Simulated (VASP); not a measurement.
# CdPd (P4/mmm) in VASP: notebook

Runs on CdPd. Level: PBEsol. Tasks: single point.

All numbers are computed with VASP 6.6.1; they aren't measurements. Logs are shortened: lines on timing, memory, paths and dates and some standing lists are left out, and cuts for length are marked.

### 1 The cell of the first run

It takes space group P4/mmm (No. 123, tetragonal). The conventional cell has a = 3.028 Å, b = 3.028 Å, c = 3.595 Å, α = 90.00°, β = 90.00°, γ = 90.00°. Within 3.7 Å of Cd (site symmetry 4/mmm) lie 8 Pd at 2.80 Å and 6 Cd at 3.03 to 3.59 Å. Within 3.7 Å of Pd (site symmetry 4/mmm) lie 8 Cd at 2.80 Å and 6 Pd at 3.03 to 3.59 Å.

### 2 Single point, PBEsol (zz strain of -1 %)

Input file INCAR:

```
SYSTEM = CdPd
PREC     = Accurate       ! precision mode
ENCUT    = 520            ! plane-wave cutoff, eV
EDIFF    = 1E-6           ! SCF threshold, eV
ISMEAR   = -1             ! smearing method
SIGMA    = 0.05           ! smearing width, eV
LREAL    = .False.        ! projectors in reciprocal space
LASPH    = .True.         ! aspherical terms in the spheres
NELM     = 80             ! most SCF steps
ALGO     = Normal         ! electronic algorithm
ISIF     = 2              ! what is computed and relaxed
LWAVE    = .False.        ! write WAVECAR
LCHARG   = .True.         ! write CHGCAR
GGA      = PS             ! functional
LELF     = .True.         ! ELF
LVHAR    = .True.       
NBANDS   = 18             ! bands
```

Input file KPOINTS:

```
regular mesh
0
Gamma
  11 11 9
  0 0 0
```

Input file POSCAR:

```
CdPd
1.0
    3.0276000000      0.0000000000      0.0000000000
    0.0000000000      3.0276000000      0.0000000000
    0.0000000000      0.0000000000      3.5946900000
Cd Pd
1 1
Direct
    0.0000000000      0.0000000000      0.0000000000
    0.5000000000      0.5000000000      0.5000000000
```

Potentials or basis: VASP PAW PBE potentials, release 64 (Cd, Pd).

Run with:

```console
cat potpaw_PBE.64/Cd/POTCAR potpaw_PBE.64/Pd/POTCAR > POTCAR
mpirun -np 1 vasp_std > vasp.out
```

OUTCAR:

```text
SYSTEM = CdPd
   PREC = Accurate
   ENCUT = 520
   EDIFF = 1E-6
   ISMEAR = -1
   LREAL = .False.
   LASPH = .True.
   NELM = 80
   ISIF = 2
   GGA = PS

 ion  position               nearest neighbor table
   1  0.000  0.000  0.000-   2 2.80   2 2.80   2 2.80   2 2.80   2 2.80   2 2.80   2 2.80   2 2.80

   2  0.500  0.500  0.500-   1 2.80   1 2.80   1 2.80   1 2.80   1 2.80   1 2.80   1 2.80   1 2.80

  LATTYP: Found a simple tetragonal cell.
 ALAT       =     3.0276000000
 C/A-ratio  =     1.1873067776

  Lattice vectors:

 A1 = (   3.0276000000,   0.0000000000,   0.0000000000)
 A2 = (   0.0000000000,   3.0276000000,   0.0000000000)
 A3 = (   0.0000000000,   0.0000000000,   3.5946900000)

Analysis of symmetry for initial positions (statically):
=====================================================================
 Subroutine PRICEL returns:
 Original cell was already a primitive cell.

 Routine SETGRP: Setting up the symmetry group for a
 simple tetragonal supercell.

 Subroutine GETGRP returns: Found 16 space group operations
 (whereof 16 operations were pure point group operations)
 out of a pool of 16 trial point group operations.

The static configuration has the point symmetry D_4h.

Analysis of symmetry for dynamics (positions and initial velocities):
=====================================================================
 Subroutine PRICEL returns:
 Original cell was already a primitive cell.

 Routine SETGRP: Setting up the symmetry group for a
 simple tetragonal supercell.

 Subroutine GETGRP returns: Found 16 space group operations
 (whereof 16 operations were pure point group operations)
 out of a pool of 16 trial point group operations.

The dynamic configuration has the point symmetry D_4h.

 Subroutine INISYM returns: Found 16 space group operations
 (whereof 16 operations are pure point group operations),
 and found     1 'primitive' translations

----------------------------------------------------------------------------------------

                                     Primitive cell

  volume of cell :      32.9502

  direct lattice vectors                    reciprocal lattice vectors
     3.027600000  0.000000000  0.000000000     0.330294623  0.000000000  0.000000000
     0.000000000  3.027600000  0.000000000     0.000000000  0.330294623  0.000000000
     0.000000000  0.000000000  3.594690000     0.000000000  0.000000000  0.278188105

  length of vectors
     3.027600000  3.027600000  3.594690000     0.330294623  0.330294623  0.278188105

  position of ions in fractional coordinates (direct lattice)
     0.000000000  0.000000000  0.000000000
     0.500000000  0.500000000  0.500000000

  ion indices of the primitive-cell ions
   primitive index   ion index
                 1           1
                 2           2

----------------------------------------------------------------------------------------

 KPOINTS: regular mesh

Automatic generation of k-mesh.
 Grid dimensions read from file:
 generate k-points for:   11   11    9

 Generating k-lattice:

  Cartesian coordinates                     Fractional coordinates (reciprocal lattice)
     0.030026784  0.000000000  0.000000000     0.090909091  0.000000000  0.000000000
     0.000000000  0.030026784  0.000000000     0.000000000  0.090909091  0.000000000
     0.000000000  0.000000000  0.030909789     0.000000000  0.000000000  0.111111111

  Length of vectors
     0.030026784  0.030026784  0.030909789

  Shift w.r.t. Gamma in fractional coordinates (k-lattice)
     0.000000000  0.000000000  0.000000000

 Subroutine IBZKPT returns following result:
 ===========================================

 Found    105 irreducible k-points:

 Following reciprocal coordinates:
            Coordinates               Weight
  0.000000  0.000000  0.000000      1.000000
  0.090909  0.000000  0.000000      4.000000
  0.181818  0.000000  0.000000      4.000000
  0.272727  0.000000  0.000000      4.000000
  0.363636  0.000000  0.000000      4.000000
  0.454545  0.000000  0.000000      4.000000
[... 16 lines left out ...]
  0.090909  0.000000  0.111111      8.000000
  0.181818  0.000000  0.111111      8.000000
 [... further k-points ...]
   k-points           NKPTS =    105   k-points in BZ     NKDIM =    105   number of bands    NBANDS=     18
   number of dos      NEDOS =    301   number of ions     NIONS =      2
   total plane-waves  NPLWV =  16128
   dimension x,y,z NGX =    24 NGY =   24 NGZ =   28
   dimension x,y,z NGXF=    48 NGYF=   48 NGZF=   56
   ions per type =               1   1
   NGX,Y,Z   is equivalent  to a cutoff of  13.18, 13.18, 12.95 a.u.
   NGXF,Y,Z  is equivalent  to a cutoff of  26.36, 26.36, 25.90 a.u.
 SYSTEM =  CdPd
   PREC   = accura    normal or accurate (medium, high low for compatibility)
   ISTART =      0    job   : 0-new  1-cont  2-samecut
   ICHARG =      2    charge: 1-file 2-atom 10-const
   ISPIN  =      1    spin polarized calculation?
   LNONCOLLINEAR =      F non collinear calculations
   LSORBIT =      F    spin-orbit coupling
   LASPH  =      T    aspherical Exc in radial PAW
   ENCUT  =  520.0 eV  38.22 Ry    6.18 a.u.   5.63  5.63  6.68*2*pi/ulx,y,z
   NELM   =     80;   NELMIN=  2; NELMDL= -5     # of ELM steps
   EDIFF  = 0.1E-05   stopping-criterion for ELM
   LREAL  =      F    real-space projection
   EDIFFG = 0.1E-04   stopping-criterion for IOM
   NSW    =      0    number of steps for IOM
   IBRION =     -1    ionic relax: 0-MD 1-quasi-New 2-CG
   NFREE  =      0    steps in history (QN), initial steepest desc. (CG)
   ISIF   =      2    stress and relaxation
   ISYM   =      2    0-nonsym 1-usesym 2-fastsym
   POTIM  = 0.5000    time-step for ionic-motion
   TEBEG  =    0.0;   TEEND  =   0.0 temperature during run
   PSTRESS=    0.0 pullay stress
   NELECT =      22.0000    total number of electrons
   NUPDOWN=      -1.0000    fix difference up-down
   EMIN   =  10.00;   EMAX   =-10.00  energy-range for DOS
   EFERMI =   0.00;   METHOD = LEGACY
   ISMEAR =    -1;   SIGMA  =   0.05  broadening in eV -4-tet -1-fermi 0-gaus
   EFERMI_NEDOS =   21; number of points for ismear=-14 and -15
   IALGO  =     38    algorithm
   IMIX   =      4    mixing-type and parameters
     AMIX     =   0.40;   BMIX     =  1.00
     AMIX_MAG =   1.60;   BMIX_MAG =  1.00
  volume/ion in A,a.u.               =      16.48       111.18
  Fermi-wavevector in a.u.,A,eV,Ry     =   1.430857  2.703928 27.855913  2.047352
  Thomas-Fermi vector in A             =   2.550657
   LORBIT       =      0    0 simple, 1 ext, 2 COOP (PROOUT), +10 PAW based schemes
   GGA     = PS    functional components
   LHFCALC =     F    Hartree Fock is set to
   AEXX    =    0.0000 exact exchange contribution
   IVDW    =     0    specifies the selected vdW correction
   LEPSILON=     F    determine dielectric tensor
   LRPA    =     F    only Hartree local field effects (RPA)
 non-spin polarized calculation
  energy-cutoff  :      520.00
  volume of cell :       32.95
 maximum number of plane-waves:       904
 NGX is ok and might be reduce to    24
   NGX = 11   NGY = 11   NGZ = 13

 number of electron      21.9999991 magnetization

 Free energy of the ion-electron system (eV)
  ---------------------------------------------------
  ext. energy  EPLUGINS =         0.00000000
  ---------------------------------------------------
  free energy    TOTEN  =        -7.99168394 eV

  energy without entropy =       -7.98840166  energy(sigma->0) =       -7.99004280

 E-fermi :   6.3614     XC(G=0): -12.6967

 val. band max:        6.3544127231   @ k =   0.2727   0.1818   0.4444
 cond. band min:       6.4497215594   @ k =   0.4545   0.4545   0.1111
 fundamental gap:      0.0953088363
 Fermi energy:         6.3614209587

 k-point     1 :       0.0000    0.0000    0.0000
  band No.  band energies     occupation
      1      -3.0491      2.00000
      2      -2.9020      2.00000
      3      -2.3878      2.00000
      4      -1.9834      2.00000
      5      -1.9834      2.00000
      6      -1.7376      2.00000
[... 10 lines left out ...]
     17      21.2396      0.00000
     18      22.8427      0.00000

 k-point     2 :       0.0909    0.0000    0.0000
  band No.  band energies     occupation
      1      -3.0024      2.00000
      2      -2.8315      2.00000
      3      -2.2508      2.00000
      4      -2.0157      2.00000
      5      -1.9696      2.00000
      6      -1.7670      2.00000
[... 10 lines left out ...]
     17      22.4145      0.00000
     18      22.9096      0.00000

 k-point     3 :       0.1818    0.0000    0.0000
  band No.  band energies     occupation
      1      -2.9116      2.00000
      2      -2.6421      2.00000
      3      -2.1011      2.00000
      4      -1.9323      2.00000
      5      -1.8449      2.00000
      6      -1.8013      2.00000
[... 10 lines left out ...]
     17      22.7624      0.00000
     18      23.1552      0.00000

 k-point     4 :       0.2727    0.0000    0.0000
  band No.  band energies     occupation
      1      -2.8120      2.00000
      2      -2.4148      2.00000
      3      -2.2106      2.00000
      4      -1.9451      2.00000
      5      -1.8824      2.00000
      6      -1.0193      2.00000
[... 375 lines left out ...]
      4      -1.9799      2.00000
      5      -1.9799      2.00000
      6      -1.7314      2.00000
[... 10 lines left out ...]
     17      21.2012      0.00000
     18      22.9212      0.00000

 k-point    23 :       0.0909    0.0000    0.1111
  band No.  band energies     occupation
      1      -2.9858      2.00000
      2      -2.7936      2.00000
      3      -2.1436      2.00000
      4      -1.9708      2.00000
      5      -1.9433      2.00000
      6      -1.7608      2.00000
[... 10 lines left out ...]
     17      22.2603      0.00000
     18      22.9065      0.00000

 k-point    24 :       0.1818    0.0000    0.1111
  band No.  band energies     occupation
      1      -2.8985      2.00000
      2      -2.5994      2.00000
      3      -2.1738      2.00000
      4      -1.9502      2.00000
      5      -1.8346      2.00000
      6      -1.5673      2.00000
[... 10 lines left out ...]
     17      21.7134      0.00000
     18      23.5391      0.00000

 [... further k-points ...]

------------------------ aborting loop because EDIFF is reached ----------------------------------------

  FORCE on cell =-STRESS in cart. coord.  units (eV):
  Direction    XX          YY          ZZ          XY          YZ          ZX
  --------------------------------------------------------------------------------------
  -------------------------------------------------------------------------------------
  Total        0.0836057      0.0836057      0.3765825      0.0000000     -0.0000000      0.0000000
  in kB        4.0652568      4.0652568     18.3110090      0.0000000     -0.0000000      0.0000000
  external PRESSURE =       8.8138408 kB  Pullay stress =       0.0000000 kB

 VOLUME and BASIS-vectors are now :
 -----------------------------------------------------------------------------
  energy-cutoff  :      520.00
  volume of cell :       32.95
      direct lattice vectors                 reciprocal lattice vectors
     3.027600000  0.000000000  0.000000000     0.330294623  0.000000000  0.000000000
     0.000000000  3.027600000  0.000000000     0.000000000  0.330294623  0.000000000
     0.000000000  0.000000000  3.594690000     0.000000000  0.000000000  0.278188105

 POSITION                                       TOTAL-FORCE (eV/Angst)
 -----------------------------------------------------------------------------------
      0.00000      0.00000      0.00000         0.000000      0.000000      0.000000
      1.51380      1.51380      1.79734         0.000000      0.000000      0.000000
 -----------------------------------------------------------------------------------
    total drift:                                0.000000      0.000000     -0.000000

  FREE ENERGIE OF THE ION-ELECTRON SYSTEM (eV)
  ---------------------------------------------------
  free  energy   TOTEN  =        -7.9916839414 eV

  energy  without entropy=       -7.9884016616  energy(sigma->0) =       -7.99004280
```

Run time: 25 s. Hardware: 1 thread of Intel Xeon 8481C, shared host; peak memory 0.19 GiB.

What came out:

* Free energy: -7.9917 eV
* Pressure: 0.9 GPa
* Band gap on the k mesh: zero (bands 11 and 12 overlap by 5.09 eV)

Caveat: the cell differs from its parent crystal (zz strain of -1 %); the PAW data sets were made with another functional, which shifts forces and pressure a little.

### 3 Single point, PBEsol (16.31 Å³/atom)

This run uses another cell than the first one, of 16.31 Å³/atom.

Input file INCAR:

```
PREC = Accurate
ENCUT = 520
EDIFF = 1E-6
ISMEAR = -1
SIGMA = 0.05
LREAL = F
LASPH = T
NELM = 60
ALGO = Normal
ISIF = 2
LWAVE = F
LCHARG = F
GGA = PS
NBANDS = 18
```

Input file KPOINTS:

```
regular mesh
0
Gamma
  11 11 9
```

Input file POSCAR:

```
CdPd
1.0
    3.0072799247      0.0000000000      0.0000000000
    0.0000000000      3.0072799247      0.0000000000
    0.0000000000      0.0000000000      3.6066301382
Cd Pd
1 1
Direct
    0.0000000000      0.0000000000      0.0000000000
    0.5000000000      0.5000000000      0.5000000000
```

Potentials or basis: VASP PAW PBE potentials, release 64 (Cd, Pd).

Run with:

```console
cat potpaw_PBE.64/Cd/POTCAR potpaw_PBE.64/Pd/POTCAR > POTCAR
mpirun -np 1 vasp_std > vasp.out
```

Wall time 18 s (1 thread of Intel Xeon 8481C, shared host); peak memory 0.19 GiB.

The run converged. Its results:

```yaml
Free_energy: -7.9899 eV
Pressure: 2.4 GPa
Band_gap_on_the_k_mesh: zero (bands 11 and 12 overlap by 5.14 eV)
```

Stress tensor (GPa, compression positive):
```
2.04 0.00 0.00
0.00 2.04 0.00
0.00 0.00 3.00
```

Levels at points of the mesh, in eV from the Fermi level:
```tsv
k point	band 8	band 9	band 10	band 11	band 12	band 13	band 14	band 15
(0.00, 0.00, 0.00)	-3.21	-1.75	-1.75	-1.47	3.10	8.25	8.25	9.47
```

Caveat: the PAW data sets were made with another functional, which shifts forces and pressure a little.

### 4 Single point, PBEsol (16.81 Å³/atom)

This run uses another cell than the first one, of 16.81 Å³/atom.

Input file INCAR:

```
PREC = Accurate ; ENCUT = 520
EDIFF = 1E-6 ; ISMEAR = -1
SIGMA = 0.05 ; LREAL = False
LASPH = True ; NELM = 80
ALGO = Normal ; ISIF = 2
LWAVE = False ; LCHARG = False
GGA = PS ; NBANDS = 18
```

Input file KPOINTS:

```
Automatic mesh
0
Gamma
  11 11 9
```

Input file POSCAR:

```
CdPd
1.0
    3.0376585456      0.0000000000      0.0000000000
    0.0000000000      3.0376585456      0.0000000000
    0.0000000000      0.0000000000      3.6430632115
Cd Pd
1 1
Direct
    0.0000000000      0.0000000000      0.0000000000
    0.5000000000      0.5000000000      0.5000000000
```

Run with:

```console
cat potpaw_PBE.64/Cd/POTCAR potpaw_PBE.64/Pd/POTCAR > POTCAR
mpirun -np 1 vasp_std > vasp.out
```

Wall time 18 s (1 thread of Intel Xeon 8481C, shared host); peak memory 0.19 GiB.

The run converged. Its results:

```yaml
Free_energy: -7.9914 eV
Pressure: -1.8 GPa
Band_gap_on_the_k_mesh: zero (bands 11 and 12 overlap by 4.96 eV)
```

Stress tensor (GPa, compression positive):
```
-2.13  0.00  0.00
 0.00 -2.13  0.00
 0.00  0.00 -1.24
```

Levels at points of the mesh, in eV from the Fermi level:
```csv
k point,band 7,band 8,band 9,band 10,band 11,band 12,band 13,band 14,band 15,band 16
"(0.00, 0.00, 0.00)",-3.49,-3.11,-1.71,-1.71,-1.43,3.08,8.13,8.13,9.18,14.57
```

Caveat: the PAW data sets were made with another functional, which shifts forces and pressure a little.

### 5 Single point, PBEsol (16.48 Å³/atom)

Input file INCAR:

```
PREC = Accurate ; ENCUT = 520
EDIFF = 1E-6 ; ISMEAR = -1
SIGMA = 0.05 ; LREAL = F
LASPH = T ; NELM = 80
ALGO = Normal ; ISIF = 2
LWAVE = F ; LCHARG = F
GGA = PS ; NBANDS = 18
```

Input file KPOINTS:

```
regular mesh
0
Gamma
  11 11 9
```

Input file POSCAR:

```
CdPd
1.0
    3.0174741719      0.0000000000      0.0000000000
    0.0000000000      3.0174741719      0.0000000000
    0.0000000000      0.0000000000      3.6188560966
Cd Pd
1 1
Direct
    0.0000000000      0.0000000000      0.0000000000
    0.5000000000      0.5000000000      0.5000000000
```

Run with:

```console
cat potpaw_PBE.64/Cd/POTCAR potpaw_PBE.64/Pd/POTCAR > POTCAR
mpirun -np 1 vasp_std > vasp.out
```

Wall time 14 s (1 thread of Intel Xeon 8481C, shared host); peak memory 0.19 GiB.

Results (log left out):

| Property | Result |
| --- | --- |
| Free energy | -7.9933 eV |
| Pressure | 0.9 GPa |
| Band gap on the k mesh | zero (bands 11 and 12 overlap by 5.08 eV) |

Stress tensor (GPa, compression positive):
```
0.56 0.00 0.00
0.00 0.56 0.00
0.00 0.00 1.49
```

Levels at points of the mesh, in eV from the Fermi level:
```
           k point  band 8  band 9  band 10  band 11  band 12  band 13  band 14  band 15
(0.00, 0.00, 0.00)   -3.17   -1.73    -1.73    -1.45     3.10     8.21     8.21     9.37
```

Caveat: the PAW data sets were made with another functional, which shifts forces and pressure a little.

### 6 The runs side by side

| cell | gap on the mesh (eV) | pressure (GPa) |
| --- | --- | --- |
| a = 3.028, b = 3.028, c = 3.595 Å, 2 atoms | none | 0.9 |
| a = 3.007, b = 3.007, c = 3.607 Å, 2 atoms | none | 2.4 |
| a = 3.038, b = 3.038, c = 3.643 Å, 2 atoms | none | -1.8 |
| a = 3.017, b = 3.017, c = 3.619 Å, 2 atoms | none | 0.9 |

Alike in all rows: task single point; level PBEsol; potentials or basis VASP PAW PBE potentials, release 64 (Cd, Pd); no spin polarisation; k mesh 11 × 11 × 9; cutoff (eV) 520; smearing fermi-dirac 0.05 eV.

Caveats: the PAW data sets were made with another functional, which shifts forces and pressure a little.

Total energies depend on the potentials used, so only differences within one code and one set of settings carry meaning.

The gap in the log of VASP goes by the Fermi energy; the results here count the filled bands.